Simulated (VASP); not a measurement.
# Ti3InC (Pm-3m) in VASP: a series of runs

Ti3InC is run at these levels: r2SCAN; tasks: single point.

Everything below comes from runs of VASP 6.6.1. Logs are shortened: lines on timing, memory, paths and dates and some standing lists are left out, and cuts for length are marked.

**1. The cell of the first run**

Symmetry: Pm-3m, No. 221, cubic system. The conventional cell has a = 4.236 Å, b = 4.236 Å, c = 4.236 Å, α = 90.00°, β = 90.00°, γ = 90.00°. Ti (site symmetry 4/mmm) has 2 C at 2.12 Å within 2.8 Å. Within 3.9 Å of In (site symmetry m-3m) lie 12 Ti at 2.99 Å and 8 C at 3.67 Å. Within 2.8 Å of C (site symmetry m-3m) lie 6 Ti at 2.12 Å.

**2. Single point, r2SCAN**

The input, POSCAR:

```
Ti3InC
1.0
    4.2355610800      0.0000000000      0.0000000000
    0.0000000000      4.2355610800      0.0000000000
    0.0000000000      0.0000000000      4.2355610800
Ti In C
3 1 1
Direct
    0.5000000000      0.5000000000      0.0000000000
    0.5000000000      0.0000000000      0.5000000000
    0.0000000000      0.5000000000      0.5000000000
    0.0000000000      0.0000000000      0.0000000000
    0.5000000000      0.5000000000      0.5000000000
```

The input, INCAR.step1:

```
SYSTEM = Ti3InC
PREC = Accurate
ENCUT = 520
ISMEAR = 1
SIGMA = 0.05
LREAL = .FALSE.
LASPH = .TRUE.
NELM = 80
NBANDS = 34
GGA = PE
ALGO = Normal
EDIFF = 1E-4
LWAVE = .TRUE.
LCHARG = .FALSE.
```

The input, INCAR.step2:

```
SYSTEM = Ti3InC
PREC = Accurate
ENCUT = 520
EDIFF = 1E-6
ISMEAR = 1
SIGMA = 0.05
LREAL = .FALSE.
LASPH = .TRUE.
NELM = 80
ALGO = Normal
ISIF = 2
LWAVE = .FALSE.
LCHARG = .TRUE.
METAGGA = R2SCAN
LMIXTAU = .TRUE.
LELF = .TRUE.
LVHAR = .TRUE.
NBANDS = 34
ISTART = 1
```

The input, KPOINTS:

```
regular mesh
0
G
  6 6 6
  0 0 0
```

Potentials or basis: VASP PAW PBE potentials, release 64 (Ti_sv, In_d, C).

The run is started by

```console
$ cat potpaw_PBE.64/Ti_sv/POTCAR potpaw_PBE.64/In_d/POTCAR potpaw_PBE.64/C/POTCAR > POTCAR
$ cp INCAR.step1 INCAR
$ mpirun -np 1 vasp_std > vasp.out
$ cp INCAR.step2 INCAR
$ mpirun -np 1 vasp_std > vasp.out
```

OUTCAR:

```text
SYSTEM = Ti3InC
   PREC = Accurate
   ENCUT = 520
   EDIFF = 1E-6
   ISMEAR = 1
   LREAL = .FALSE.
   LASPH = .TRUE.
   NELM = 80
   ISIF = 2
   METAGGA = R2SCAN
   ISTART = 1

 ion  position               nearest neighbor table
   1  0.500  0.500  0.000-   5 2.12   5 2.12   4 2.99   4 2.99   4 2.99   4 2.99
   2  0.500  0.000  0.500-   5 2.12   5 2.12   4 2.99   4 2.99   4 2.99   4 2.99
   3  0.000  0.500  0.500-   5 2.12   5 2.12   4 2.99   4 2.99   4 2.99   4 2.99
   4  0.000  0.000  0.000-   1 2.99   2 2.99   3 2.99   2 2.99   3 2.99   1 2.99   3 2.99   3 2.99
                             1 2.99   2 2.99   2 2.99   1 2.99
   5  0.500  0.500  0.500-   1 2.12   2 2.12   3 2.12   1 2.12   2 2.12   3 2.12

  LATTYP: Found a simple cubic cell.
 ALAT       =     4.2355610800

  Lattice vectors:

 A1 = (   4.2355610800,   0.0000000000,   0.0000000000)
 A2 = (   0.0000000000,   4.2355610800,   0.0000000000)
 A3 = (   0.0000000000,   0.0000000000,   4.2355610800)

Analysis of symmetry for initial positions (statically):
=====================================================================
 Subroutine PRICEL returns:
 Original cell was already a primitive cell.

 Routine SETGRP: Setting up the symmetry group for a
 simple cubic supercell.

 Subroutine GETGRP returns: Found 48 space group operations
 (whereof 48 operations were pure point group operations)
 out of a pool of 48 trial point group operations.

The static configuration has the point symmetry O_h .

Analysis of symmetry for dynamics (positions and initial velocities):
=====================================================================
 Subroutine PRICEL returns:
 Original cell was already a primitive cell.

 Routine SETGRP: Setting up the symmetry group for a
 simple cubic supercell.

 Subroutine GETGRP returns: Found 48 space group operations
 (whereof 48 operations were pure point group operations)
 out of a pool of 48 trial point group operations.

The dynamic configuration has the point symmetry O_h .

 Subroutine INISYM returns: Found 48 space group operations
 (whereof 48 operations are pure point group operations),
 and found     1 'primitive' translations

----------------------------------------------------------------------------------------

                                     Primitive cell

  volume of cell :      75.9859

  direct lattice vectors                    reciprocal lattice vectors
     4.235561080  0.000000000  0.000000000     0.236096229  0.000000000  0.000000000
     0.000000000  4.235561080  0.000000000     0.000000000  0.236096229  0.000000000
     0.000000000  0.000000000  4.235561080     0.000000000  0.000000000  0.236096229

  length of vectors
     4.235561080  4.235561080  4.235561080     0.236096229  0.236096229  0.236096229

  position of ions in fractional coordinates (direct lattice)
     0.500000000  0.500000000  0.000000000
     0.500000000  0.000000000  0.500000000
     0.000000000  0.500000000  0.500000000
     0.000000000  0.000000000  0.000000000
     0.500000000  0.500000000  0.500000000

  ion indices of the primitive-cell ions
   primitive index   ion index
                 1           1
                 2           2
                 3           3
                 4           4
                 5           5

----------------------------------------------------------------------------------------

 KPOINTS: regular mesh

Automatic generation of k-mesh.
 Grid dimensions read from file:
 generate k-points for:    6    6    6

 Generating k-lattice:

  Cartesian coordinates                     Fractional coordinates (reciprocal lattice)
     0.039349372  0.000000000  0.000000000     0.166666667  0.000000000  0.000000000
     0.000000000  0.039349372  0.000000000     0.000000000  0.166666667  0.000000000
     0.000000000  0.000000000  0.039349372     0.000000000  0.000000000  0.166666667

  Length of vectors
     0.039349372  0.039349372  0.039349372

  Shift w.r.t. Gamma in fractional coordinates (k-lattice)
     0.000000000  0.000000000  0.000000000

 Subroutine IBZKPT returns following result:
 ===========================================

 Found     20 irreducible k-points:

 Following reciprocal coordinates:
            Coordinates               Weight
  0.000000  0.000000  0.000000      1.000000
  0.166667  0.000000  0.000000      6.000000
  0.333333  0.000000  0.000000      6.000000
  0.500000  0.000000  0.000000      3.000000
  0.166667  0.166667  0.000000     12.000000
  0.333333  0.166667  0.000000     24.000000
[... 12 lines left out ...]
  0.500000  0.500000  0.333333      6.000000
  0.500000  0.500000  0.500000      1.000000
   k-points           NKPTS =     20   k-points in BZ     NKDIM =     20   number of bands    NBANDS=     34
   number of dos      NEDOS =    301   number of ions     NIONS =      5
   total plane-waves  NPLWV =  32768
   dimension x,y,z NGX =    32 NGY =   32 NGZ =   32
   dimension x,y,z NGXF=    64 NGYF=   64 NGZF=   64
   ions per type =               3   1   1
   NGX,Y,Z   is equivalent  to a cutoff of  12.56, 12.56, 12.56 a.u.
   NGXF,Y,Z  is equivalent  to a cutoff of  25.12, 25.12, 25.12 a.u.
 SYSTEM =  Ti3InC
   PREC   = accura    normal or accurate (medium, high low for compatibility)
   ISTART =      1    job   : 0-new  1-cont  2-samecut
   ICHARG =      0    charge: 1-file 2-atom 10-const
   ISPIN  =      1    spin polarized calculation?
   LNONCOLLINEAR =      F non collinear calculations
   LSORBIT =      F    spin-orbit coupling
   LASPH  =      T    aspherical Exc in radial PAW
   ENCUT  =  520.0 eV  38.22 Ry    6.18 a.u.   7.88  7.88  7.88*2*pi/ulx,y,z
   NELM   =     80;   NELMIN=  2; NELMDL=  0     # of ELM steps
   EDIFF  = 0.1E-05   stopping-criterion for ELM
   LREAL  =      F    real-space projection
   EDIFFG = 0.1E-04   stopping-criterion for IOM
   NSW    =      0    number of steps for IOM
   IBRION =     -1    ionic relax: 0-MD 1-quasi-New 2-CG
   NFREE  =      0    steps in history (QN), initial steepest desc. (CG)
   ISIF   =      2    stress and relaxation
   ISYM   =      2    0-nonsym 1-usesym 2-fastsym
   POTIM  = 0.5000    time-step for ionic-motion
   TEBEG  =    0.0;   TEEND  =   0.0 temperature during run
   PSTRESS=    0.0 pullay stress
   NELECT =      53.0000    total number of electrons
   NUPDOWN=      -1.0000    fix difference up-down
   EMIN   =  10.00;   EMAX   =-10.00  energy-range for DOS
   EFERMI =   0.00;   METHOD = LEGACY
   ISMEAR =     1;   SIGMA  =   0.05  broadening in eV -4-tet -1-fermi 0-gaus
   EFERMI_NEDOS =   21; number of points for ismear=-14 and -15
   IALGO  =     38    algorithm
   IMIX   =      4    mixing-type and parameters
     AMIX     =   0.40;   BMIX     =  1.00
     AMIX_MAG =   1.60;   BMIX_MAG =  1.00
  volume/ion in A,a.u.               =      15.20       102.56
  Fermi-wavevector in a.u.,A,eV,Ry     =   1.451853  2.743603 28.679391  2.107876
  Thomas-Fermi vector in A             =   2.569302
   LORBIT       =      0    0 simple, 1 ext, 2 COOP (PROOUT), +10 PAW based schemes
   METAGGA = R2SCAN    functional components
   LHFCALC =     F    Hartree Fock is set to
   AEXX    =    0.0000 exact exchange contribution
   IVDW    =     0    specifies the selected vdW correction
   LEPSILON=     F    determine dielectric tensor
   LRPA    =     F    only Hartree local field effects (RPA)
 non-spin polarized calculation
 Methfessel and Paxton  Order N= 1 SIGMA  =   0.05
  energy-cutoff  :      520.00
  volume of cell :       75.99
 maximum number of plane-waves:      2103
 NGX is ok and might be reduce to    32
   NGX = 15   NGY = 15   NGZ = 15

 number of electron      53.0000003 magnetization

 Free energy of the ion-electron system (eV)
  ---------------------------------------------------
  ext. energy  EPLUGINS =         0.00000000
  ---------------------------------------------------
  free energy    TOTEN  =       -74.61179223 eV

  energy without entropy =      -74.61118088  energy(sigma->0) =      -74.61158845

 E-fermi :   9.4515     XC(G=0): -12.7165

 val. band max:        9.4273655416   @ k =   0.5000   0.3333   0.1667
 cond. band min:       9.4655132995   @ k =   0.3333   0.3333   0.3333
 fundamental gap:      0.0381477580
 Fermi energy:         9.4514718581

 k-point     1 :       0.0000    0.0000    0.0000
  band No.  band energies     occupation
      1     -50.0728      2.00000
      2     -49.9775      2.00000
      3     -49.9775      2.00000
      4     -25.4470      2.00000
      5     -25.4470      2.00000
      6     -25.4470      2.00000
[... 26 lines left out ...]
     33      11.8400      0.00000
     34      11.8400      0.00000

 k-point     2 :       0.1667    0.0000    0.0000
  band No.  band energies     occupation
      1     -50.0671      2.00000
      2     -49.9831      2.00000
      3     -49.9774      2.00000
      4     -25.4327      2.00000
      5     -25.4327      2.00000
      6     -25.4262      2.00000
[... 26 lines left out ...]
     33      12.1741      0.00000
     34      12.5224      0.00000

 k-point     3 :       0.3333    0.0000    0.0000
  band No.  band energies     occupation
      1     -50.0526      2.00000
      2     -49.9976      2.00000
      3     -49.9773      2.00000
      4     -25.3981      2.00000
      5     -25.3981      2.00000
      6     -25.3706      2.00000
[... 26 lines left out ...]
     33      11.7140      0.00000
     34      12.5946      0.00000
[... 556 lines left out ...]
 k-point    19 :       0.5000    0.5000    0.3333
  band No.  band energies     occupation
      1     -50.0087      2.00000
      2     -50.0087      2.00000
      3     -50.0087      2.00000
      4     -25.5617      2.00000
      5     -25.4384      2.00000
      6     -25.4169      2.00000
[... 26 lines left out ...]
     33      11.3309      0.00000
     34      12.2600      0.00000

 k-point    20 :       0.5000    0.5000    0.5000
  band No.  band energies     occupation
      1     -50.0087      2.00000
      2     -50.0087      2.00000
      3     -50.0087      2.00000
      4     -25.5965      2.00000
      5     -25.4377      2.00000
      6     -25.4377      2.00000
[... 26 lines left out ...]
     33      11.3284      0.00000
     34      12.4538      0.00000

------------------------ aborting loop because EDIFF is reached ----------------------------------------

  FORCE on cell =-STRESS in cart. coord.  units (eV):
  Direction    XX          YY          ZZ          XY          YZ          ZX
  --------------------------------------------------------------------------------------
  -------------------------------------------------------------------------------------
  Total        0.0310604      0.0310604      0.0310604     -0.0000000     -0.0000000     -0.0000000
  in kB        0.6549145      0.6549145      0.6549145     -0.0000000     -0.0000000     -0.0000000
  external PRESSURE =       0.6549145 kB  Pullay stress =       0.0000000 kB

 VOLUME and BASIS-vectors are now :
 -----------------------------------------------------------------------------
  energy-cutoff  :      520.00
  volume of cell :       75.99
      direct lattice vectors                 reciprocal lattice vectors
     4.235561080  0.000000000  0.000000000     0.236096229  0.000000000  0.000000000
     0.000000000  4.235561080  0.000000000     0.000000000  0.236096229  0.000000000
     0.000000000  0.000000000  4.235561080     0.000000000  0.000000000  0.236096229

 POSITION                                       TOTAL-FORCE (eV/Angst)
 -----------------------------------------------------------------------------------
      2.11778      2.11778      0.00000         0.000000      0.000000      0.000000
      2.11778      0.00000      2.11778         0.000000      0.000000      0.000000
      0.00000      2.11778      2.11778         0.000000      0.000000      0.000000
      0.00000      0.00000      0.00000         0.000000      0.000000      0.000000
      2.11778      2.11778      2.11778         0.000000      0.000000      0.000000
 -----------------------------------------------------------------------------------
    total drift:                                0.000000     -0.000000     -0.000000

  FREE ENERGIE OF THE ION-ELECTRON SYSTEM (eV)
  ---------------------------------------------------
  free  energy   TOTEN  =       -74.6117922299 eV

  energy  without entropy=      -74.6111808809  energy(sigma->0) =      -74.61158845
```

It took 69 s on 1 thread of Intel Xeon 6975P-C (Granite Rapids), shared host; peak memory 0.21 GiB.

What came out:

```yaml
Free_energy: -74.6118 eV
Pressure: 0.1 GPa
Band_gap_on_the_k_mesh: zero (an odd number of electrons rules out a gap without spin polarisation)
```

Caveat: the PAW data sets were made with another functional, which shifts forces and pressure a little; spin-orbit coupling is left out, which moves the levels of the heavy elements.

**3. Single point, r2SCAN**

This run uses another cell than the first one, of 15.81 Å³/atom.

Changes to POSCAR since step 2:

```diff
@@ -2,5 +2,5 @@
 1.0
-    4.2355610800      0.0000000000      0.0000000000
-    0.0000000000      4.2355610800      0.0000000000
-    0.0000000000      0.0000000000      4.2355610800
+    4.2912985387      0.0000000000      0.0000000000
+    0.0000000000      4.2912985387      0.0000000000
+    0.0000000000      0.0000000000      4.2912985387
 Ti In C
```

The input, INCAR.step1:

```
SYSTEM = Ti3InC
ALGO = Normal
EDIFF = 1E-4
ENCUT = 520
GGA = PE
ISMEAR = 1
LASPH = .True.
LCHARG = .False.
LREAL = .False.
LWAVE = .True.
NBANDS = 34
NELM = 100
PREC = Accurate
SIGMA = 0.05
```

The input, INCAR.step2:

```
SYSTEM = Ti3InC
ALGO = Normal
EDIFF = 1E-7
ENCUT = 520
ISIF = 2
ISMEAR = 1
ISTART = 1
LASPH = .True.
LCHARG = .False.
LMIXTAU = .True.
LREAL = .False.
LWAVE = .False.
METAGGA = R2SCAN
NBANDS = 34
NELM = 100
PREC = Accurate
SIGMA = 0.05
```

The input, KPOINTS:

```
k-points
0
Gamma
  6 6 6
  0 0 0
```

Potentials or basis: VASP PAW PBE potentials, release 64 (Ti_sv, In_d, C).

The run is started by

```console
$ cat potpaw_PBE.64/Ti_sv/POTCAR potpaw_PBE.64/In_d/POTCAR potpaw_PBE.64/C/POTCAR > POTCAR
$ cp INCAR.step1 INCAR
$ mpirun -np 1 vasp_std > vasp.out
$ cp INCAR.step2 INCAR
$ mpirun -np 1 vasp_std > vasp.out
```

Wall time 93 s (1 thread of Intel Xeon 6975P-C (Granite Rapids), shared host); peak memory 0.22 GiB.

Results (log left out):

| Property | Result |
| --- | --- |
| Free energy | -74.5598 eV |
| Pressure | -5.6 GPa |
| Band gap on the k mesh | zero (an odd number of electrons rules out a gap without spin polarisation) |

Levels at points of the mesh, in eV from the Fermi level:
```csv
k point,band 24,band 25,band 26,band 27,band 28,band 29,band 30,band 31
"(0.00, 0.00, 0.00)",-1.53,-1.34,-1.34,-1.34,1.38,1.38,1.38,1.97
"(0.50, 0.00, 0.00)",-1.68,-1.68,-1.04,-0.41,0.47,0.87,1.32,1.32
"(0.50, 0.50, 0.00)",-2.52,-1.71,0.16,0.16,0.31,0.31,1.15,1.17
"(0.50, 0.50, 0.50)",-2.03,-2.03,0.28,0.28,0.28,0.36,0.36,0.36
```

Caveat: the cell stands under tension; the PAW data sets were made with another functional, which shifts forces and pressure a little; spin-orbit coupling is left out, which moves the levels of the heavy elements.

[end of part 1 of 2]
